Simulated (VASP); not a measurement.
# SbPd (P6_3/mmc) in VASP: further runs

Runs on SbPd. Level: r2SCAN. Tasks: single point.

Everything below comes from runs of VASP 6.6.1. Logs are shortened: lines on timing, memory, paths and dates and some standing lists are left out, and cuts for length are marked.

**1. The cell of the first run**

Symmetry: P6_3/mmc, No. 194, hexagonal system. Conventional cell: a = 3.938 Å, b = 3.938 Å, c = 5.402 Å, α = 90.00°, β = 90.00°, γ = 120.00°. Sb (site symmetry -6m2) has 6 Pd at 2.64 Å and 6 Sb at 3.53 Å within 3.6 Å. Pd (site symmetry -3m) has 6 Sb at 2.64 Å and 2 Pd at 2.70 Å within 3.5 Å.

**2. Single point, r2SCAN (18.14 Å³/atom)**

Contents of POSCAR:

```
SbPd
1.0
    3.9383343002      0.0000000000      0.0000000000
   -1.9691671501      3.4106975526      0.0000000000
    0.0000000000      0.0000000000      5.4023791415
Sb Pd
2 2
Direct
    0.3333333333      0.6666666667      0.2500000000
    0.6666666667      0.3333333333      0.7500000000
    0.0000000000      0.0000000000      0.0000000000
    0.0000000000      0.0000000000      0.5000000000
```

Contents of INCAR.step1:

```
SYSTEM = SbPd
  PREC = Accurate
  ENCUT = 520
  ISMEAR = 0
  SIGMA = 0.1
  LREAL = .FALSE.
  LASPH = .TRUE.
  NELM = 100
  NBANDS = 23
  GGA = PE
  ALGO = Normal
  EDIFF = 1E-4
  LWAVE = .TRUE.
  LCHARG = .FALSE.
```

Contents of INCAR.step2:

```
SYSTEM = SbPd
  PREC = Accurate
  ENCUT = 520
  EDIFF = 1E-6
  ISMEAR = 0
  SIGMA = 0.1
  LREAL = .FALSE.
  LASPH = .TRUE.
  NELM = 100
  ALGO = Normal
  ISIF = 2
  LWAVE = .FALSE.
  LCHARG = .FALSE.
  METAGGA = R2SCAN
  LMIXTAU = .TRUE.
  NBANDS = 23
  ISTART = 1
```

Contents of KPOINTS:

```
Automatic mesh
0
G
  12 12 8
  0 0 0
```

Potentials or basis: VASP PAW PBE potentials, release 64 (Sb, Pd).

Command:

```sh
$ cat potpaw_PBE.64/Sb/POTCAR potpaw_PBE.64/Pd/POTCAR > POTCAR
$ cp INCAR.step1 INCAR
$ mpirun -np 1 vasp_std > vasp.out
$ cp INCAR.step2 INCAR
$ mpirun -np 1 vasp_std > vasp.out
```

OUTCAR:

```text
SYSTEM = SbPd
   PREC = Accurate
   ENCUT = 520
   EDIFF = 1E-6
   ISMEAR = 0
   LREAL = .FALSE.
   LASPH = .TRUE.
   NELM = 100
   ISIF = 2
   METAGGA = R2SCAN
   ISTART = 1

 ion  position               nearest neighbor table
   1  0.333  0.667  0.250-   3 2.64   4 2.64   3 2.64   4 2.64   3 2.64   4 2.64   2 3.53   2 3.53
                             2 3.53   2 3.53   2 3.53   2 3.53
   2  0.667  0.333  0.750-   3 2.64   4 2.64   3 2.64   4 2.64   3 2.64   4 2.64   1 3.53   1 3.53
                             1 3.53   1 3.53   1 3.53   1 3.53
   3  0.000  0.000  0.000-   1 2.64   2 2.64   2 2.64   1 2.64   2 2.64   1 2.64   4 2.70   4 2.70

   4  0.000  0.000  0.500-   1 2.64   2 2.64   2 2.64   1 2.64   2 2.64   1 2.64   3 2.70   3 2.70

  LATTYP: Found a hexagonal cell.
 ALAT       =     3.9383343002
 C/A-ratio  =     1.3717421452

  Lattice vectors:

 A1 = (   3.9383343002,   0.0000000000,   0.0000000000)
 A2 = (  -1.9691671501,   3.4106975526,   0.0000000000)
 A3 = (   0.0000000000,   0.0000000000,   5.4023791415)

Analysis of symmetry for initial positions (statically):
=====================================================================
 Subroutine PRICEL returns:
 Original cell was already a primitive cell.

 Routine SETGRP: Setting up the symmetry group for a
 hexagonal supercell.

 Subroutine GETGRP returns: Found 24 space group operations
 (whereof 12 operations were pure point group operations)
 out of a pool of 24 trial point group operations.

The static configuration has the point symmetry D_3d.
 The point group associated with its full space group is D_6h.

Analysis of symmetry for dynamics (positions and initial velocities):
=====================================================================
 Subroutine PRICEL returns:
 Original cell was already a primitive cell.

 Routine SETGRP: Setting up the symmetry group for a
 hexagonal supercell.

 Subroutine GETGRP returns: Found 24 space group operations
 (whereof 12 operations were pure point group operations)
 out of a pool of 24 trial point group operations.

The dynamic configuration has the point symmetry D_3d.
 The point group associated with its full space group is D_6h.

 Subroutine INISYM returns: Found 24 space group operations
 (whereof 12 operations are pure point group operations),
 and found     1 'primitive' translations

----------------------------------------------------------------------------------------

                                     Primitive cell

  volume of cell :      72.5673

  direct lattice vectors                    reciprocal lattice vectors
     3.938334300  0.000000000  0.000000000     0.253914453  0.146597578  0.000000000
    -1.969167150  3.410697553  0.000000000     0.000000000  0.293195156  0.000000000
     0.000000000  0.000000000  5.402379141     0.000000000  0.000000000  0.185103632

  length of vectors
     3.938334300  3.938334300  5.402379141     0.293195156  0.293195156  0.185103632

  position of ions in fractional coordinates (direct lattice)
     0.333333333  0.666666667  0.250000000
     0.666666667  0.333333333  0.750000000
     0.000000000  0.000000000  0.000000000
     0.000000000  0.000000000  0.500000000

  ion indices of the primitive-cell ions
   primitive index   ion index
                 1           1
                 2           2
                 3           3
                 4           4

----------------------------------------------------------------------------------------

 KPOINTS: Automatic mesh

Automatic generation of k-mesh.
 Grid dimensions read from file:
 generate k-points for:   12   12    8

 Generating k-lattice:

  Cartesian coordinates                     Fractional coordinates (reciprocal lattice)
     0.021159538  0.012216465  0.000000000     0.083333333  0.000000000  0.000000000
     0.000000000  0.024432930  0.000000000     0.000000000  0.083333333  0.000000000
     0.000000000  0.000000000  0.023137954     0.000000000  0.000000000  0.125000000

  Length of vectors
     0.024432930  0.024432930  0.023137954

  Shift w.r.t. Gamma in fractional coordinates (k-lattice)
     0.000000000  0.000000000  0.000000000

 Subroutine IBZKPT returns following result:
 ===========================================

 Found     95 irreducible k-points:

 Following reciprocal coordinates:
            Coordinates               Weight
  0.000000  0.000000  0.000000      1.000000
  0.083333 -0.000000  0.000000      6.000000
  0.166667 -0.000000  0.000000      6.000000
  0.250000 -0.000000  0.000000      6.000000
  0.333333 -0.000000  0.000000      6.000000
  0.416667 -0.000000  0.000000      6.000000
[... 16 lines left out ...]
  0.250000 -0.000000  0.125000     12.000000
  0.333333 -0.000000  0.125000     12.000000
 [... further k-points ...]
   k-points           NKPTS =     95   k-points in BZ     NKDIM =     95   number of bands    NBANDS=     23
   number of dos      NEDOS =    301   number of ions     NIONS =      4
   total plane-waves  NPLWV =  36000
   dimension x,y,z NGX =    30 NGY =   30 NGZ =   40
   dimension x,y,z NGXF=    60 NGYF=   60 NGZF=   80
   ions per type =               2   2
   NGX,Y,Z   is equivalent  to a cutoff of  12.66, 12.66, 12.31 a.u.
   NGXF,Y,Z  is equivalent  to a cutoff of  25.33, 25.33, 24.62 a.u.
 SYSTEM =  SbPd
   PREC   = accura    normal or accurate (medium, high low for compatibility)
   ISTART =      1    job   : 0-new  1-cont  2-samecut
   ICHARG =      0    charge: 1-file 2-atom 10-const
   ISPIN  =      1    spin polarized calculation?
   LNONCOLLINEAR =      F non collinear calculations
   LSORBIT =      F    spin-orbit coupling
   LASPH  =      T    aspherical Exc in radial PAW
   ENCUT  =  520.0 eV  38.22 Ry    6.18 a.u.   7.32  7.32 10.04*2*pi/ulx,y,z
   NELM   =    100;   NELMIN=  2; NELMDL=  0     # of ELM steps
   EDIFF  = 0.1E-05   stopping-criterion for ELM
   LREAL  =      F    real-space projection
   EDIFFG = 0.1E-04   stopping-criterion for IOM
   NSW    =      0    number of steps for IOM
   IBRION =     -1    ionic relax: 0-MD 1-quasi-New 2-CG
   NFREE  =      0    steps in history (QN), initial steepest desc. (CG)
   ISIF   =      2    stress and relaxation
   ISYM   =      2    0-nonsym 1-usesym 2-fastsym
   POTIM  = 0.5000    time-step for ionic-motion
   TEBEG  =    0.0;   TEEND  =   0.0 temperature during run
   PSTRESS=    0.0 pullay stress
   NELECT =      30.0000    total number of electrons
   NUPDOWN=      -1.0000    fix difference up-down
   EMIN   =  10.00;   EMAX   =-10.00  energy-range for DOS
   EFERMI =   0.00;   METHOD = LEGACY
   ISMEAR =     0;   SIGMA  =   0.10  broadening in eV -4-tet -1-fermi 0-gaus
   EFERMI_NEDOS =   21; number of points for ismear=-14 and -15
   IALGO  =     38    algorithm
   IMIX   =      4    mixing-type and parameters
     AMIX     =   0.40;   BMIX     =  1.00
     AMIX_MAG =   1.60;   BMIX_MAG =  1.00
  volume/ion in A,a.u.               =      18.14       122.43
  Fermi-wavevector in a.u.,A,eV,Ry     =   1.219556  2.304626 20.236163  1.487316
  Thomas-Fermi vector in A             =   2.354804
   LORBIT       =      0    0 simple, 1 ext, 2 COOP (PROOUT), +10 PAW based schemes
   METAGGA = R2SCAN    functional components
   LHFCALC =     F    Hartree Fock is set to
   AEXX    =    0.0000 exact exchange contribution
   IVDW    =     0    specifies the selected vdW correction
   LEPSILON=     F    determine dielectric tensor
   LRPA    =     F    only Hartree local field effects (RPA)
 non-spin polarized calculation
 Gauss-broadening in eV      SIGMA  =   0.10
  energy-cutoff  :      520.00
  volume of cell :       72.57
 maximum number of plane-waves:      1988
 NGX is ok and might be reduce to    30
   NGX = 15   NGY = 15   NGZ = 21

 number of electron      29.9999988 magnetization

 Free energy of the ion-electron system (eV)
  ---------------------------------------------------
  ext. energy  EPLUGINS =         0.00000000
  ---------------------------------------------------
  free energy    TOTEN  =       -98.50515125 eV

  energy without entropy =      -98.50051612  energy(sigma->0) =      -98.50283369

 E-fermi :  11.3591     XC(G=0): -12.6710

 val. band max:       11.3264025389   @ k =   0.1667   0.0833   0.2500
 cond. band min:      11.4038855538   @ k =   0.0833   0.0833   0.1250
 fundamental gap:      0.0774830149
 Fermi energy:        11.3591314507

 k-point     1 :       0.0000    0.0000    0.0000
  band No.  band energies     occupation
      1      -2.3258      2.00000
      2       1.9085      2.00000
      3       3.9099      2.00000
      4       4.9138      2.00000
      5       4.9138      2.00000
      6       5.4388      2.00000
[... 15 lines left out ...]
     22      18.6443      0.00000
     23      20.6709      0.00000

 k-point     2 :       0.0833   -0.0000    0.0000
  band No.  band energies     occupation
      1      -2.2307      2.00000
      2       1.8133      2.00000
      3       4.0211      2.00000
      4       4.9428      2.00000
      5       5.0622      2.00000
      6       5.4315      2.00000
[... 15 lines left out ...]
     22      19.1673      0.00000
     23      19.8191      0.00000

 k-point     3 :       0.1667   -0.0000    0.0000
  band No.  band energies     occupation
      1      -1.9501      2.00000
      2       1.5815      2.00000
      3       4.3457      2.00000
      4       5.0125      2.00000
      5       5.3830      2.00000
      6       5.4310      2.00000
[... 15 lines left out ...]
     22      18.9414      0.00000
     23      19.1924      0.00000
[... 495 lines left out ...]
 k-point    23 :       0.2500   -0.0000    0.1250
  band No.  band energies     occupation
      1      -1.4239      2.00000
      2       1.1447      2.00000
      3       4.6945      2.00000
      4       5.1352      2.00000
      5       5.3003      2.00000
      6       5.7637      2.00000
[... 15 lines left out ...]
     22      19.3104      0.00000
     23      19.4789      0.00000

 k-point    24 :       0.3333   -0.0000    0.1250
  band No.  band energies     occupation
      1      -0.8512      2.00000
      2       0.9504      2.00000
      3       4.6617      2.00000
      4       5.1462      2.00000
      5       5.1608      2.00000
      6       5.6712      2.00000
[... 15 lines left out ...]
     22      19.0966      0.00000
     23      20.7588      0.00000

 [... further k-points ...]

------------------------ aborting loop because EDIFF is reached ----------------------------------------

  FORCE on cell =-STRESS in cart. coord.  units (eV):
  Direction    XX          YY          ZZ          XY          YZ          ZX
  --------------------------------------------------------------------------------------
  -------------------------------------------------------------------------------------
  Total        9.2933850      9.2933850      9.3745808      0.0000000      0.0000000     -0.0000000
  in kB      205.1840810    205.1840811    206.9767624      0.0000000      0.0000000     -0.0000000
  external PRESSURE =     205.7816415 kB  Pullay stress =       0.0000000 kB

 VOLUME and BASIS-vectors are now :
 -----------------------------------------------------------------------------
  energy-cutoff  :      520.00
  volume of cell :       72.57
      direct lattice vectors                 reciprocal lattice vectors
     3.938334300  0.000000000  0.000000000     0.253914453  0.146597578  0.000000000
    -1.969167150  3.410697553  0.000000000     0.000000000  0.293195156  0.000000000
     0.000000000  0.000000000  5.402379141     0.000000000  0.000000000  0.185103632

 POSITION                                       TOTAL-FORCE (eV/Angst)
 -----------------------------------------------------------------------------------
     -0.00000      2.27380      1.35059        -0.000000      0.000000      0.000000
      1.96917      1.13690      4.05178         0.000000     -0.000000      0.000000
      0.00000      0.00000      0.00000         0.000000      0.000000      0.000000
      0.00000      0.00000      2.70119         0.000000      0.000000      0.000000
 -----------------------------------------------------------------------------------
    total drift:                               -0.000000      0.000000     -0.000000

  FREE ENERGIE OF THE ION-ELECTRON SYSTEM (eV)
  ---------------------------------------------------
  free  energy   TOTEN  =       -98.5051512535 eV

  energy  without entropy=      -98.5005161194  energy(sigma->0) =      -98.50283369
```

Wall time 3.9 min (1 thread of Intel Xeon 6975P-C (Granite Rapids), shared host); peak memory 0.29 GiB.

Results:

```
Free energy            : -98.5052 eV
Pressure               : 20.6 GPa
Band gap on the k mesh : zero (bands 15 and 16 overlap by 4.90 eV)
```

Levels at points of the mesh, in eV from the Fermi level:
```
           k point  band 11  band 12  band 13  band 14  band 15  band 16  band 17  band 18  band 19  band 20
(0.00, 0.00, 0.00)    -2.99    -2.99    -0.25     0.51     0.51     3.01     3.38     3.61     3.61     6.23
(0.50, 0.00, 0.00)    -3.65    -3.18    -2.97    -2.94    -2.92    -0.47     1.72     4.65     4.74     5.40
(0.00, 0.00, 0.50)    -4.20    -4.20    -0.42    -0.42     2.60     2.60     2.60     2.60     5.76     5.76
(0.50, 0.00, 0.50)    -3.84    -3.84    -3.42    -3.42     0.32     0.32     2.32     2.32     5.00     5.00
```

Caveat: the cell stands under pressure; the PAW data sets were made with another functional, which shifts forces and pressure a little; spin-orbit coupling is left out, which moves the levels of the heavy elements.

(Continued in part 2 of 2.)

The gap in the log of VASP goes by the Fermi energy; the results here count the filled bands.